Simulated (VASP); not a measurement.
Write the native input for VASP 6.6.1 that does the following.

| Property | Result |
| --- | --- |
| Task | single point |
| Functional | PBEsol |
| Potentials or basis | VASP PAW PBE potentials, release 64 (K_sv, Rb_sv) |
| Cutoff | 520 eV |
| k mesh | 3 × 3 × 3 |
| Occupations | methfessel-paxton, width 0.1 eV |
| Spin | no spin polarisation |
| Dipole correction | no |
| Further INCAR settings | ALGO = Normal; EDIFF = 1e-06; NBANDS = 26 |

The structure of KRb3 lies in POSCAR:

```
KRb3
1.0
    6.9432337567      0.0000000000      0.0000000000
    0.0000000000      6.9432337567      0.0000000000
    0.0000000000      0.0000000000      6.9432337567
K Rb
1 3
Direct
    0.0000000000      0.0000000000      0.0000000000
    0.0000000000      0.5000000000      0.5000000000
    0.5000000000      0.0000000000      0.5000000000
    0.5000000000      0.5000000000      0.0000000000
```

These files were run (other wordings do the same):

INCAR

```
SYSTEM = KRb3
  PREC = Accurate
  ENCUT = 520
  EDIFF = 1E-6
  ISMEAR = 1
  SIGMA = 0.1
  LREAL = .FALSE.
  LASPH = .TRUE.
  NELM = 100
  ALGO = Normal
  ISIF = 2
  LWAVE = .FALSE.
  LCHARG = .FALSE.
  GGA = PS
  NBANDS = 26
```

KPOINTS

```
Automatic mesh
0
G
  3 3 3
  0 0 0
```

Potentials or basis: VASP PAW PBE potentials, release 64 (K_sv, Rb_sv).

Launch:

```console
$ cat potpaw_PBE.64/K_sv/POTCAR potpaw_PBE.64/Rb_sv/POTCAR > POTCAR
$ mpirun -np 1 vasp_std > vasp.out
```

It gave:

The pressure is 0.0 GPa. The band gap on the k mesh is zero (bands 18 and 19 overlap by 0.68 eV).

Caveat: the PAW data sets were made with another functional, which shifts forces and pressure a little.

It took 39 s on 1 thread of Intel(R) Xeon(R) Platinum 8488C (Sapphire Rapids) (shared host), peak memory 0.39 GiB.
